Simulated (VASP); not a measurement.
# NbRu (P4/mmm) in VASP: notebook

The runs below take NbRu through single point, relaxation of cell and atoms, with PBEsol.

Everything below comes from runs of VASP 6.6.1. Logs are shortened: lines on timing, memory, paths and dates and some standing lists are left out, and cuts for length are marked.

## 1. The crystal as given

It takes space group P4/mmm (No. 123, tetragonal). Conventional cell: a = 3.019 Å, b = 3.019 Å, c = 3.399 Å, α = 90.00°, β = 90.00°, γ = 90.00°. Around Nb (site symmetry 4/mmm) lie 8 Ru at 2.73 Å and 4 Nb at 3.02 Å. Ru (site symmetry 4/mmm) is surrounded by 8 Nb at 2.73 Å and 4 Ru at 3.02 Å.

## 2. Single point, PBEsol

File INCAR:

```
SYSTEM = NbRu
ALGO     = Normal         ! electronic algorithm
EDIFF    = 1E-6           ! SCF threshold, eV
ENCUT    = 520            ! plane-wave cutoff, eV
GGA      = PS             ! functional
ISIF     = 2              ! what is computed and relaxed
ISMEAR   = -1             ! smearing method
LASPH    = .TRUE.         ! aspherical terms in the spheres
LCHARG   = .FALSE.        ! write CHGCAR
LREAL    = .FALSE.        ! projectors in reciprocal space
LWAVE    = .FALSE.        ! write WAVECAR
NBANDS   = 20             ! bands
NELM     = 80             ! most SCF steps
PREC     = Accurate       ! precision mode
SIGMA    = 0.1            ! smearing width, eV
```

File KPOINTS:

```
k-points
0
G
  11 11 9
  0 0 0
```

File POSCAR:

```
NbRu
1.0
    3.0186282867      0.0000000000      0.0000000000
    0.0000000000      3.0186282867      0.0000000000
    0.0000000000      0.0000000000      3.3985666791
Nb Ru
1 1
Direct
    0.0000000000      0.0000000000      0.0000000000
    0.5000000000      0.5000000000      0.5000000000
```

Potentials or basis: VASP PAW PBE potentials, release 64 (Nb_sv, Ru_pv).

On the command line:

```sh
cat potpaw_PBE.64/Nb_sv/POTCAR potpaw_PBE.64/Ru_pv/POTCAR > POTCAR
mpirun -np 1 vasp_std > vasp.out
```

OUTCAR:

```text
SYSTEM = NbRu
   EDIFF = 1E-6
   ENCUT = 520
   GGA = PS
   ISIF = 2
   ISMEAR = -1
   LASPH = .TRUE.
   LREAL = .FALSE.
   NELM = 80
   PREC = Accurate

 ion  position               nearest neighbor table
   1  0.000  0.000  0.000-   2 2.73   2 2.73   2 2.73   2 2.73   2 2.73   2 2.73   2 2.73   2 2.73

   2  0.500  0.500  0.500-   1 2.73   1 2.73   1 2.73   1 2.73   1 2.73   1 2.73   1 2.73   1 2.73

  LATTYP: Found a simple tetragonal cell.
 ALAT       =     3.0186282867
 C/A-ratio  =     1.1258645836

  Lattice vectors:

 A1 = (   3.0186282867,   0.0000000000,   0.0000000000)
 A2 = (   0.0000000000,   3.0186282867,   0.0000000000)
 A3 = (   0.0000000000,   0.0000000000,   3.3985666791)

Analysis of symmetry for initial positions (statically):
=====================================================================
 Subroutine PRICEL returns:
 Original cell was already a primitive cell.

 Routine SETGRP: Setting up the symmetry group for a
 simple tetragonal supercell.

 Subroutine GETGRP returns: Found 16 space group operations
 (whereof 16 operations were pure point group operations)
 out of a pool of 16 trial point group operations.

The static configuration has the point symmetry D_4h.

Analysis of symmetry for dynamics (positions and initial velocities):
=====================================================================
 Subroutine PRICEL returns:
 Original cell was already a primitive cell.

 Routine SETGRP: Setting up the symmetry group for a
 simple tetragonal supercell.

 Subroutine GETGRP returns: Found 16 space group operations
 (whereof 16 operations were pure point group operations)
 out of a pool of 16 trial point group operations.

The dynamic configuration has the point symmetry D_4h.

 Subroutine INISYM returns: Found 16 space group operations
 (whereof 16 operations are pure point group operations),
 and found     1 'primitive' translations

----------------------------------------------------------------------------------------

                                     Primitive cell

  volume of cell :      30.9681

  direct lattice vectors                    reciprocal lattice vectors
     3.018628287  0.000000000  0.000000000     0.331276297  0.000000000  0.000000000
     0.000000000  3.018628287  0.000000000     0.000000000  0.331276297  0.000000000
     0.000000000  0.000000000  3.398566679     0.000000000  0.000000000  0.294241689

  length of vectors
     3.018628287  3.018628287  3.398566679     0.331276297  0.331276297  0.294241689

  position of ions in fractional coordinates (direct lattice)
     0.000000000  0.000000000  0.000000000
     0.500000000  0.500000000  0.500000000

  ion indices of the primitive-cell ions
   primitive index   ion index
                 1           1
                 2           2

----------------------------------------------------------------------------------------

 KPOINTS: k-points

Automatic generation of k-mesh.
 Grid dimensions read from file:
 generate k-points for:   11   11    9

 Generating k-lattice:

  Cartesian coordinates                     Fractional coordinates (reciprocal lattice)
     0.030116027  0.000000000  0.000000000     0.090909091  0.000000000  0.000000000
     0.000000000  0.030116027  0.000000000     0.000000000  0.090909091  0.000000000
     0.000000000  0.000000000  0.032693521     0.000000000  0.000000000  0.111111111

  Length of vectors
     0.030116027  0.030116027  0.032693521

  Shift w.r.t. Gamma in fractional coordinates (k-lattice)
     0.000000000  0.000000000  0.000000000

 Subroutine IBZKPT returns following result:
 ===========================================

 Found    105 irreducible k-points:

 Following reciprocal coordinates:
            Coordinates               Weight
  0.000000  0.000000  0.000000      1.000000
  0.090909  0.000000  0.000000      4.000000
  0.181818  0.000000  0.000000      4.000000
  0.272727  0.000000  0.000000      4.000000
  0.363636  0.000000  0.000000      4.000000
  0.454545  0.000000  0.000000      4.000000
[... 16 lines left out ...]
  0.090909  0.000000  0.111111      8.000000
  0.181818  0.000000  0.111111      8.000000
 [... further k-points ...]
   k-points           NKPTS =    105   k-points in BZ     NKDIM =    105   number of bands    NBANDS=     20
   number of dos      NEDOS =    301   number of ions     NIONS =      2
   total plane-waves  NPLWV =  16128
   dimension x,y,z NGX =    24 NGY =   24 NGZ =   28
   dimension x,y,z NGXF=    48 NGYF=   48 NGZF=   56
   ions per type =               1   1
   NGX,Y,Z   is equivalent  to a cutoff of  13.22, 13.22, 13.70 a.u.
   NGXF,Y,Z  is equivalent  to a cutoff of  26.44, 26.44, 27.39 a.u.
 SYSTEM =  NbRu
   PREC   = accura    normal or accurate (medium, high low for compatibility)
   ISTART =      0    job   : 0-new  1-cont  2-samecut
   ICHARG =      2    charge: 1-file 2-atom 10-const
   ISPIN  =      1    spin polarized calculation?
   LNONCOLLINEAR =      F non collinear calculations
   LSORBIT =      F    spin-orbit coupling
   LASPH  =      T    aspherical Exc in radial PAW
   ENCUT  =  520.0 eV  38.22 Ry    6.18 a.u.   5.61  5.61  6.32*2*pi/ulx,y,z
   NELM   =     80;   NELMIN=  2; NELMDL= -5     # of ELM steps
   EDIFF  = 0.1E-05   stopping-criterion for ELM
   LREAL  =      F    real-space projection
   EDIFFG = 0.1E-04   stopping-criterion for IOM
   NSW    =      0    number of steps for IOM
   IBRION =     -1    ionic relax: 0-MD 1-quasi-New 2-CG
   NFREE  =      0    steps in history (QN), initial steepest desc. (CG)
   ISIF   =      2    stress and relaxation
   ISYM   =      2    0-nonsym 1-usesym 2-fastsym
   POTIM  = 0.5000    time-step for ionic-motion
   TEBEG  =    0.0;   TEEND  =   0.0 temperature during run
   PSTRESS=    0.0 pullay stress
   NELECT =      27.0000    total number of electrons
   NUPDOWN=      -1.0000    fix difference up-down
   EMIN   =  10.00;   EMAX   =-10.00  energy-range for DOS
   EFERMI =   0.00;   METHOD = LEGACY
   ISMEAR =    -1;   SIGMA  =   0.10  broadening in eV -4-tet -1-fermi 0-gaus
   EFERMI_NEDOS =   21; number of points for ismear=-14 and -15
   IALGO  =     38    algorithm
   IMIX   =      4    mixing-type and parameters
     AMIX     =   0.40;   BMIX     =  1.00
     AMIX_MAG =   1.60;   BMIX_MAG =  1.00
  volume/ion in A,a.u.               =      15.48       104.49
  Fermi-wavevector in a.u.,A,eV,Ry     =   1.563956  2.955447 33.279263  2.445957
  Thomas-Fermi vector in A             =   2.666650
   LORBIT       =      0    0 simple, 1 ext, 2 COOP (PROOUT), +10 PAW based schemes
   GGA     = PS    functional components
   LHFCALC =     F    Hartree Fock is set to
   AEXX    =    0.0000 exact exchange contribution
   IVDW    =     0    specifies the selected vdW correction
   LEPSILON=     F    determine dielectric tensor
   LRPA    =     F    only Hartree local field effects (RPA)
 non-spin polarized calculation
  energy-cutoff  :      520.00
  volume of cell :       30.97
 maximum number of plane-waves:       849
 NGX is ok and might be reduce to    24
   NGX = 11   NGY = 11   NGZ = 13

 number of electron      27.0000002 magnetization

 Free energy of the ion-electron system (eV)
  ---------------------------------------------------
  ext. energy  EPLUGINS =         0.00000000
  ---------------------------------------------------
  free energy    TOTEN  =       -21.51228182 eV

  energy without entropy =      -21.43871359  energy(sigma->0) =      -21.47549770

 E-fermi :  12.5802     XC(G=0): -13.4646

 val. band max:       12.5740956453   @ k =   0.0000   0.0000   0.1111
 cond. band min:      12.5819171461   @ k =   0.4545   0.1818   0.0000
 fundamental gap:      0.0078215008
 Fermi energy:        12.5801632824

 k-point     1 :       0.0000    0.0000    0.0000
  band No.  band energies     occupation
      1     -42.6418      2.00000
      2     -30.2186      2.00000
      3     -30.1422      2.00000
      4     -30.1422      2.00000
      5     -18.6212      2.00000
      6     -18.4280      2.00000
[... 12 lines left out ...]
     19      19.4058      0.00000
     20      22.4993      0.00000

 k-point     2 :       0.0909    0.0000    0.0000
  band No.  band energies     occupation
      1     -42.6377      2.00000
      2     -30.2163      2.00000
      3     -30.1554      2.00000
      4     -30.1405      2.00000
      5     -18.6200      2.00000
      6     -18.4798      2.00000
[... 12 lines left out ...]
     19      20.4134      0.00000
     20      21.9066      0.00000

 k-point     3 :       0.1818    0.0000    0.0000
  band No.  band energies     occupation
      1     -42.6265      2.00000
      2     -30.2103      2.00000
      3     -30.1904      2.00000
      4     -30.1360      2.00000
      5     -18.6170      2.00000
      6     -18.6170      2.00000
[... 12 lines left out ...]
     19      20.5781      0.00000
     20      22.2875      0.00000

 k-point     4 :       0.2727    0.0000    0.0000
  band No.  band energies     occupation
      1     -42.6118      2.00000
      2     -30.2360      2.00000
      3     -30.2023      2.00000
      4     -30.1300      2.00000
      5     -18.7927      2.00000
      6     -18.6130      2.00000
[... 12 lines left out ...]
     19      19.1838      0.00000
     20      23.2785      0.00000

 k-point     5 :       0.3636    0.0000    0.0000
  band No.  band energies     occupation
      1     -42.5982      2.00000
      2     -30.2776      2.00000
      3     -30.1950      2.00000
      4     -30.1246      2.00000
      5     -18.9504      2.00000
      6     -18.6093      2.00000
[... 12 lines left out ...]
     19      18.2593      0.00000
     20      23.1935      0.00000
[... 353 lines left out ...]
      6     -18.9164      2.00000
[... 12 lines left out ...]
     19      17.1184      0.00000
     20      23.3072      0.00000

 k-point    22 :       0.0000    0.0000    0.1111
  band No.  band energies     occupation
      1     -42.6410      2.00000
      2     -30.2214      2.00000
      3     -30.1412      2.00000
      4     -30.1412      2.00000
      5     -18.6507      2.00000
      6     -18.4293      2.00000
[... 12 lines left out ...]
     19      18.7806      0.00000
     20      23.2736      0.00000

 k-point    23 :       0.0909    0.0000    0.1111
  band No.  band energies     occupation
      1     -42.6368      2.00000
      2     -30.2197      2.00000
      3     -30.1545      2.00000
      4     -30.1395      2.00000
      5     -18.6489      2.00000
      6     -18.4797      2.00000
[... 12 lines left out ...]
     19      19.6786      0.00000
     20      22.6800      0.00000

 k-point    24 :       0.1818    0.0000    0.1111
  band No.  band energies     occupation
      1     -42.6253      2.00000
      2     -30.2157      2.00000
      3     -30.1894      2.00000
      4     -30.1351      2.00000
      5     -18.6489      2.00000
      6     -18.6083      2.00000
[... 12 lines left out ...]
     19      20.7016      0.00000
     20      21.9712      0.00000

 [... further k-points ...]

------------------------ aborting loop because EDIFF is reached ----------------------------------------

  FORCE on cell =-STRESS in cart. coord.  units (eV):
  Direction    XX          YY          ZZ          XY          YZ          ZX
  --------------------------------------------------------------------------------------
  -------------------------------------------------------------------------------------
  Total       -0.0408157     -0.0408157     -0.0450399      0.0000000      0.0000000     -0.0000000
  in kB       -2.1116542     -2.1116542     -2.3301991      0.0000000      0.0000000     -0.0000000
  external PRESSURE =      -2.1845025 kB  Pullay stress =       0.0000000 kB

 VOLUME and BASIS-vectors are now :
 -----------------------------------------------------------------------------
  energy-cutoff  :      520.00
  volume of cell :       30.97
      direct lattice vectors                 reciprocal lattice vectors
     3.018628287  0.000000000  0.000000000     0.331276297  0.000000000  0.000000000
     0.000000000  3.018628287  0.000000000     0.000000000  0.331276297  0.000000000
     0.000000000  0.000000000  3.398566679     0.000000000  0.000000000  0.294241689

 POSITION                                       TOTAL-FORCE (eV/Angst)
 -----------------------------------------------------------------------------------
      0.00000      0.00000      0.00000         0.000000      0.000000      0.000000
      1.50931      1.50931      1.69928         0.000000      0.000000      0.000000
 -----------------------------------------------------------------------------------
    total drift:                                0.000000      0.000000     -0.000000

  FREE ENERGIE OF THE ION-ELECTRON SYSTEM (eV)
  ---------------------------------------------------
  free  energy   TOTEN  =       -21.5122818159 eV

  energy  without entropy=      -21.4387135930  energy(sigma->0) =      -21.47549770
```

Run time: 41 s. Hardware: 1 thread of Intel Xeon Platinum 8488C (Sapphire Rapids), shared host; peak memory 0.19 GiB.

Results:

```yaml
Free_energy: -21.5123 eV
Pressure: -0.2 GPa
Band_gap_on_the_k_mesh: none (metal or under the smearing width)
```

Caveat: the PAW data sets were made with another functional, which shifts forces and pressure a little.

[end of part 1 of 2]
